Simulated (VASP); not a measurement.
# La7P8 (a cell with a defect): single point with PBE

La7P8 (a cell with a defect):

```xyz
15
Lattice="0.0000 6.0430 6.0430 6.0430 0.0000 6.0430 6.0430 6.0430 0.0000" Properties=species:S:1:pos:R:3 pbc="T T T"
La    0.0061   -0.0001    0.0025
La    3.0292    3.0199    0.0034
La    3.0292   -0.0012    3.0252
La    6.0523    3.0210    3.0234
La    0.0086    3.0210    3.0246
La    3.0292    6.0419    3.0247
La    6.0497    6.0415    6.0456
P     3.0301    3.0196    2.9122
P     6.0506    6.0409    3.0262
P     6.1637    3.0193    6.0468
P     9.0710    5.9283    6.0475
P     3.0280    6.1547    6.0473
P     5.9376    9.0624    6.0468
P     6.0500    6.0408    9.0694
P     9.0731    9.0625    9.1812
```

- Program: VASP 6.6.1
- Task: single point
- Functional: PBE
- Potentials or basis: VASP PAW PBE potentials, release 64 (La, P)
- Cutoff: 520 eV
- k mesh: 2 × 2 × 2
- Occupations: gaussian, width 0.1 eV
- Spin: no spin polarisation
- Dipole correction: no
- Further INCAR settings: LREAL = Auto; ALGO = Fast; EDIFF = 1e-06; NBANDS = 72

```yaml
Pressure: 0.2 GPa
Largest_force: 0.006 eV/Å
Band_gap_on_the_k_mesh: none (metal or under the smearing width)
```

Forces in eV/Å, atoms in the order of the input:
```
La   0.006 -0.002  0.001
La   0.001  0.001  0.001
La   0.001  0.002 -0.002
La  -0.002 -0.001  0.001
La  -0.002 -0.001  0.002
La   0.002  0.000  0.001
La   0.002 -0.002  0.001
P    0.001  0.000 -0.004
P   -0.002  0.000 -0.001
P    0.002  0.003 -0.001
P   -0.002 -0.004  0.000
P    0.000  0.004  0.001
P   -0.006  0.001  0.000
P    0.001  0.001 -0.003
P   -0.001  0.000  0.003
```

Levels at points of the mesh, in eV from the Fermi level:
| k point | band 54 | band 55 | band 56 | band 57 | band 58 | band 59 | band 60 | band 61 | band 62 | band 63 |
| --- | --- | --- | --- | --- | --- | --- | --- | --- | --- | --- |
| (0.00, 0.00, 0.00) | -0.10 | -0.09 | -0.09 | -0.09 | 0.22 | 0.22 | 0.22 | 0.37 | 0.37 | 0.37 |
| (0.50, 0.00, 0.00) | -1.00 | -0.95 | -0.94 | -0.89 | -0.89 | 0.14 | 0.14 | 1.62 | 1.69 | 1.69 |
| (0.00, 0.50, 0.00) | -1.00 | -0.95 | -0.94 | -0.89 | -0.89 | 0.14 | 0.14 | 1.62 | 1.69 | 1.69 |
| (0.00, 0.00, 0.50) | -1.00 | -0.95 | -0.94 | -0.89 | -0.89 | 0.14 | 0.14 | 1.62 | 1.69 | 1.69 |
| (0.50, 0.50, 0.50) | -1.00 | -0.95 | -0.94 | -0.89 | -0.89 | 0.14 | 0.14 | 1.62 | 1.69 | 1.69 |
| (0.50, 0.50, 0.00) | -0.77 | -0.64 | -0.64 | -0.11 | -0.11 | -0.11 | -0.11 | 0.67 | 1.53 | 2.33 |
| (0.00, 0.50, 0.50) | -0.77 | -0.64 | -0.64 | -0.11 | -0.11 | -0.11 | -0.11 | 0.67 | 1.53 | 2.34 |
| (0.50, 0.00, 0.50) | -0.77 | -0.64 | -0.64 | -0.11 | -0.11 | -0.11 | -0.11 | 0.67 | 1.53 | 2.34 |

It took 28 min on 1 thread of Intel(R) Xeon(R) 6975P-C (Granite Rapids) (shared host), peak memory 0.68 GiB.

Caveat: the k mesh is coarse (spacing up to 0.45 Å⁻¹), so the values aren't converged. The run has no spin-orbit coupling, so splittings on La are missing.
